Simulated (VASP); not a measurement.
# RbReO3 (Pm-3m) in VASP: single point with r2SCAN

Aim: the single point of RbReO3 with r2SCAN.

Everything below comes from runs of VASP 6.6.1. Logs are shortened: lines on timing, memory, paths and dates and some standing lists are left out, and cuts for length are marked.

**1. The structure**

Symmetry: Pm-3m, No. 221, cubic system. The conventional cell has a = 3.984 Å, b = 3.984 Å, c = 3.984 Å, α = 90.00°, β = 90.00°, γ = 90.00°. Around Rb (site symmetry m-3m) lie 12 O at 2.82 Å. Around Re (site symmetry m-3m) lie 6 O at 1.99 Å. O (site symmetry 4/mmm) is surrounded by 2 Re at 1.99 Å.

The cell comes from a database or a generator and needn't be the stable form of this composition.

**2. Single point, r2SCAN**

Contents of POSCAR:

```
RbReO3
1.0
    3.9840620000      0.0000000000      0.0000000000
    0.0000000000      3.9840620000      0.0000000000
    0.0000000000      0.0000000000      3.9840620000
Rb Re O
1 1 3
Direct
    0.0000000000      0.0000000000      0.0000000000
    0.5000000000      0.5000000000      0.5000000000
    0.5000000000      0.5000000000      0.0000000000
    0.5000000000      0.0000000000      0.5000000000
    0.0000000000      0.5000000000      0.5000000000
```

Contents of INCAR.step1:

```
PREC = Accurate ; ENCUT = 520
ISMEAR = 1 ; SIGMA = 0.05
LREAL = F ; LASPH = T
NELM = 100 ; NBANDS = 25
GGA = PE ; ALGO = Normal
EDIFF = 1E-4 ; LWAVE = T
LCHARG = F
```

Contents of INCAR.step2:

```
PREC = Accurate ; ENCUT = 520
EDIFF = 1E-6 ; ISMEAR = 1
SIGMA = 0.05 ; LREAL = F
LASPH = T ; NELM = 100
ALGO = Normal ; ISIF = 2
LWAVE = F ; LCHARG = F
METAGGA = R2SCAN ; LMIXTAU = T
NBANDS = 25 ; ISTART = 1
```

Contents of KPOINTS:

```
regular mesh
0
Gamma
  5 5 5
```

Potentials or basis: VASP PAW PBE potentials, release 64 (Rb_sv, Re, O).

On the command line:

```console
cat potpaw_PBE.64/Rb_sv/POTCAR potpaw_PBE.64/Re/POTCAR potpaw_PBE.64/O/POTCAR > POTCAR
cp INCAR.step1 INCAR
mpirun -np 1 vasp_std > vasp.out
cp INCAR.step2 INCAR
mpirun -np 1 vasp_std > vasp.out
```

OUTCAR:

```text
PREC = Accurate
   ENCUT = 520
   EDIFF = 1E-6
   ISMEAR = 1
   LREAL = F
   LASPH = T
   NELM = 100
   ISIF = 2
   METAGGA = R2SCAN
   ISTART = 1

 ion  position               nearest neighbor table
   1  0.000  0.000  0.000-   3 2.82   4 2.82   5 2.82   4 2.82   5 2.82   3 2.82   5 2.82   5 2.82
                             3 2.82   4 2.82   4 2.82   3 2.82   2 3.45   2 3.45   2 3.45   2 3.45
   2  0.500  0.500  0.500-   3 1.99   4 1.99   5 1.99   3 1.99   4 1.99   5 1.99   1 3.45   1 3.45
                             1 3.45   1 3.45   1 3.45   1 3.45   1 3.45   1 3.45
   3  0.500  0.500  0.000-   2 1.99   2 1.99   1 2.82   1 2.82   1 2.82   1 2.82
   4  0.500  0.000  0.500-   2 1.99   2 1.99   1 2.82   1 2.82   1 2.82   1 2.82
   5  0.000  0.500  0.500-   2 1.99   2 1.99   1 2.82   1 2.82   1 2.82   1 2.82

  LATTYP: Found a simple cubic cell.
 ALAT       =     3.9840620000

  Lattice vectors:

 A1 = (   3.9840620000,   0.0000000000,   0.0000000000)
 A2 = (   0.0000000000,   3.9840620000,   0.0000000000)
 A3 = (   0.0000000000,   0.0000000000,   3.9840620000)

Analysis of symmetry for initial positions (statically):
=====================================================================
 Subroutine PRICEL returns:
 Original cell was already a primitive cell.

 Routine SETGRP: Setting up the symmetry group for a
 simple cubic supercell.

 Subroutine GETGRP returns: Found 48 space group operations
 (whereof 48 operations were pure point group operations)
 out of a pool of 48 trial point group operations.

The static configuration has the point symmetry O_h .

Analysis of symmetry for dynamics (positions and initial velocities):
=====================================================================
 Subroutine PRICEL returns:
 Original cell was already a primitive cell.

 Routine SETGRP: Setting up the symmetry group for a
 simple cubic supercell.

 Subroutine GETGRP returns: Found 48 space group operations
 (whereof 48 operations were pure point group operations)
 out of a pool of 48 trial point group operations.

The dynamic configuration has the point symmetry O_h .

 Subroutine INISYM returns: Found 48 space group operations
 (whereof 48 operations are pure point group operations),
 and found     1 'primitive' translations

----------------------------------------------------------------------------------------

                                     Primitive cell

  volume of cell :      63.2380

  direct lattice vectors                    reciprocal lattice vectors
     3.984062000  0.000000000  0.000000000     0.251000110  0.000000000  0.000000000
     0.000000000  3.984062000  0.000000000     0.000000000  0.251000110  0.000000000
     0.000000000  0.000000000  3.984062000     0.000000000  0.000000000  0.251000110

  length of vectors
     3.984062000  3.984062000  3.984062000     0.251000110  0.251000110  0.251000110

  position of ions in fractional coordinates (direct lattice)
     0.000000000  0.000000000  0.000000000
     0.500000000  0.500000000  0.500000000
     0.500000000  0.500000000  0.000000000
     0.500000000  0.000000000  0.500000000
     0.000000000  0.500000000  0.500000000

  ion indices of the primitive-cell ions
   primitive index   ion index
                 1           1
                 2           2
                 3           3
                 4           4
                 5           5

----------------------------------------------------------------------------------------

 KPOINTS: regular mesh

Automatic generation of k-mesh.
 Grid dimensions read from file:
 generate k-points for:    5    5    5

 Generating k-lattice:

  Cartesian coordinates                     Fractional coordinates (reciprocal lattice)
     0.050200022  0.000000000  0.000000000     0.200000000  0.000000000  0.000000000
     0.000000000  0.050200022  0.000000000     0.000000000  0.200000000  0.000000000
     0.000000000  0.000000000  0.050200022     0.000000000  0.000000000  0.200000000

  Length of vectors
     0.050200022  0.050200022  0.050200022

  Shift w.r.t. Gamma in fractional coordinates (k-lattice)
     0.000000000  0.000000000  0.000000000

 Subroutine IBZKPT returns following result:
 ===========================================

 Found     10 irreducible k-points:

 Following reciprocal coordinates:
            Coordinates               Weight
  0.000000  0.000000  0.000000      1.000000
  0.200000  0.000000  0.000000      6.000000
  0.400000  0.000000  0.000000      6.000000
  0.200000  0.200000  0.000000     12.000000
  0.400000  0.200000  0.000000     24.000000
  0.400000  0.400000  0.000000     12.000000
  0.200000  0.200000  0.200000      8.000000
  0.400000  0.200000  0.200000     24.000000
  0.400000  0.400000  0.200000     24.000000
  0.400000  0.400000  0.400000      8.000000
   k-points           NKPTS =     10   k-points in BZ     NKDIM =     10   number of bands    NBANDS=     25
   number of dos      NEDOS =    301   number of ions     NIONS =      5
   total plane-waves  NPLWV =  27000
   dimension x,y,z NGX =    30 NGY =   30 NGZ =   30
   dimension x,y,z NGXF=    60 NGYF=   60 NGZF=   60
   ions per type =               1   1   3
   NGX,Y,Z   is equivalent  to a cutoff of  12.52, 12.52, 12.52 a.u.
   NGXF,Y,Z  is equivalent  to a cutoff of  25.04, 25.04, 25.04 a.u.
 SYSTEM =  unknown system
   PREC   = accura    normal or accurate (medium, high low for compatibility)
   ISTART =      1    job   : 0-new  1-cont  2-samecut
   ICHARG =      0    charge: 1-file 2-atom 10-const
   ISPIN  =      1    spin polarized calculation?
   LNONCOLLINEAR =      F non collinear calculations
   LSORBIT =      F    spin-orbit coupling
   LASPH  =      T    aspherical Exc in radial PAW
   ENCUT  =  520.0 eV  38.22 Ry    6.18 a.u.   7.41  7.41  7.41*2*pi/ulx,y,z
   NELM   =    100;   NELMIN=  2; NELMDL=  0     # of ELM steps
   EDIFF  = 0.1E-05   stopping-criterion for ELM
   LREAL  =      F    real-space projection
   EDIFFG = 0.1E-04   stopping-criterion for IOM
   NSW    =      0    number of steps for IOM
   IBRION =     -1    ionic relax: 0-MD 1-quasi-New 2-CG
   NFREE  =      0    steps in history (QN), initial steepest desc. (CG)
   ISIF   =      2    stress and relaxation
   ISYM   =      2    0-nonsym 1-usesym 2-fastsym
   POTIM  = 0.5000    time-step for ionic-motion
   TEBEG  =    0.0;   TEEND  =   0.0 temperature during run
   PSTRESS=    0.0 pullay stress
   NELECT =      34.0000    total number of electrons
   NUPDOWN=      -1.0000    fix difference up-down
   EMIN   =  10.00;   EMAX   =-10.00  energy-range for DOS
   EFERMI =   0.00;   METHOD = LEGACY
   ISMEAR =     1;   SIGMA  =   0.05  broadening in eV -4-tet -1-fermi 0-gaus
   EFERMI_NEDOS =   21; number of points for ismear=-14 and -15
   IALGO  =     38    algorithm
   IMIX   =      4    mixing-type and parameters
     AMIX     =   0.40;   BMIX     =  1.00
     AMIX_MAG =   1.60;   BMIX_MAG =  1.00
  volume/ion in A,a.u.               =      12.65        85.35
  Fermi-wavevector in a.u.,A,eV,Ry     =   1.331195  2.515594 24.110618  1.772080
  Thomas-Fermi vector in A             =   2.460225
   LORBIT       =      0    0 simple, 1 ext, 2 COOP (PROOUT), +10 PAW based schemes
   METAGGA = R2SCAN    functional components
   LHFCALC =     F    Hartree Fock is set to
   AEXX    =    0.0000 exact exchange contribution
   IVDW    =     0    specifies the selected vdW correction
   LEPSILON=     F    determine dielectric tensor
   LRPA    =     F    only Hartree local field effects (RPA)
 non-spin polarized calculation
 Methfessel and Paxton  Order N= 1 SIGMA  =   0.05
  energy-cutoff  :      520.00
  volume of cell :       63.24
 maximum number of plane-waves:      1743
 NGX is ok and might be reduce to    30
   NGX = 15   NGY = 15   NGZ = 15

 number of electron      33.9999984 magnetization

 Free energy of the ion-electron system (eV)
  ---------------------------------------------------
  ext. energy  EPLUGINS =         0.00000000
  ---------------------------------------------------
  free energy    TOTEN  =       -92.88937164 eV

  energy without entropy =      -92.88620048  energy(sigma->0) =      -92.88831458

 E-fermi :   3.8975     XC(G=0): -11.9230

 val. band max:        3.8858391508   @ k =   0.4000   0.2000   0.2000
 cond. band min:       4.5991432750   @ k =   0.4000   0.4000   0.0000
 fundamental gap:      0.7133041242
 Fermi energy:         3.8975069101

 k-point     1 :       0.0000    0.0000    0.0000
  band No.  band energies     occupation
      1     -22.5317      2.00000
      2     -16.9534      2.00000
      3     -16.3092      2.00000
      4     -16.3091      2.00000
      5      -6.2828      2.00000
      6      -6.2828      2.00000
[... 17 lines left out ...]
     24      10.3841      0.00000
     25      14.3997      0.00000

 k-point     2 :       0.2000    0.0000    0.0000
  band No.  band energies     occupation
      1     -22.4966      2.00000
      2     -16.9166      2.00000
      3     -16.3012      2.00000
      4     -16.1579      2.00000
      5      -6.2359      2.00000
      6      -6.2359      2.00000
[... 17 lines left out ...]
     24      11.1557      0.00000
     25      14.1719      0.00000

 k-point     3 :       0.4000    0.0000    0.0000
  band No.  band energies     occupation
      1     -22.4386      2.00000
      2     -16.9547      2.00000
      3     -16.2886      2.00000
      4     -15.7610      2.00000
      5      -6.1576      2.00000
      6      -6.1576      2.00000
[... 160 lines left out ...]
 k-point     9 :       0.4000    0.4000    0.2000
  band No.  band energies     occupation
      1     -22.3672      2.00000
      2     -16.3533      2.00000
      3     -15.8369      2.00000
      4     -15.8129      2.00000
      5      -6.5916      2.00000
      6      -6.5797      2.00000
[... 17 lines left out ...]
     24      13.4238      0.00000
     25      13.9175      0.00000

 k-point    10 :       0.4000    0.4000    0.4000
  band No.  band energies     occupation
      1     -22.3419      2.00000
      2     -15.8920      2.00000
      3     -15.7764      2.00000
      4     -15.7764      2.00000
      5      -6.9164      2.00000
      6      -6.9164      2.00000
[... 17 lines left out ...]
     24      12.1654      0.00000
     25      15.4614      0.00000

------------------------ aborting loop because EDIFF is reached ----------------------------------------

  FORCE on cell =-STRESS in cart. coord.  units (eV):
  Direction    XX          YY          ZZ          XY          YZ          ZX
  --------------------------------------------------------------------------------------
  -------------------------------------------------------------------------------------
  Total       -2.0079057     -2.0079057     -2.0079057      0.0000000      0.0000000     -0.0000000
  in kB      -50.8716260    -50.8716260    -50.8716260      0.0000000      0.0000000     -0.0000000
  external PRESSURE =     -50.8716260 kB  Pullay stress =       0.0000000 kB

 VOLUME and BASIS-vectors are now :
 -----------------------------------------------------------------------------
  energy-cutoff  :      520.00
  volume of cell :       63.24
      direct lattice vectors                 reciprocal lattice vectors
     3.984062000  0.000000000  0.000000000     0.251000110  0.000000000  0.000000000
     0.000000000  3.984062000  0.000000000     0.000000000  0.251000110  0.000000000
     0.000000000  0.000000000  3.984062000     0.000000000  0.000000000  0.251000110

 POSITION                                       TOTAL-FORCE (eV/Angst)
 -----------------------------------------------------------------------------------
      0.00000      0.00000      0.00000         0.000000      0.000000      0.000000
      1.99203      1.99203      1.99203         0.000000      0.000000      0.000000
      1.99203      1.99203      0.00000         0.000000      0.000000      0.000000
      1.99203      0.00000      1.99203         0.000000      0.000000      0.000000
      0.00000      1.99203      1.99203         0.000000      0.000000      0.000000
 -----------------------------------------------------------------------------------
    total drift:                                0.000000      0.000000     -0.000000

  FREE ENERGIE OF THE ION-ELECTRON SYSTEM (eV)
  ---------------------------------------------------
  free  energy   TOTEN  =       -92.8893716384 eV

  energy  without entropy=      -92.8862004767  energy(sigma->0) =      -92.88831458
```

It took 2.3 min on 1 thread of AMD EPYC 7R43 (Zen 3), shared host; peak memory 0.14 GiB.

Results:

```
Free energy            : -92.8894 eV
Pressure               : -5.1 GPa
Band gap on the k mesh : none (metal or under the smearing width)
```

Caveat: the PAW data sets were made with another functional, which shifts forces and pressure a little. Spin-orbit coupling is left out, which matters for the levels of Re.
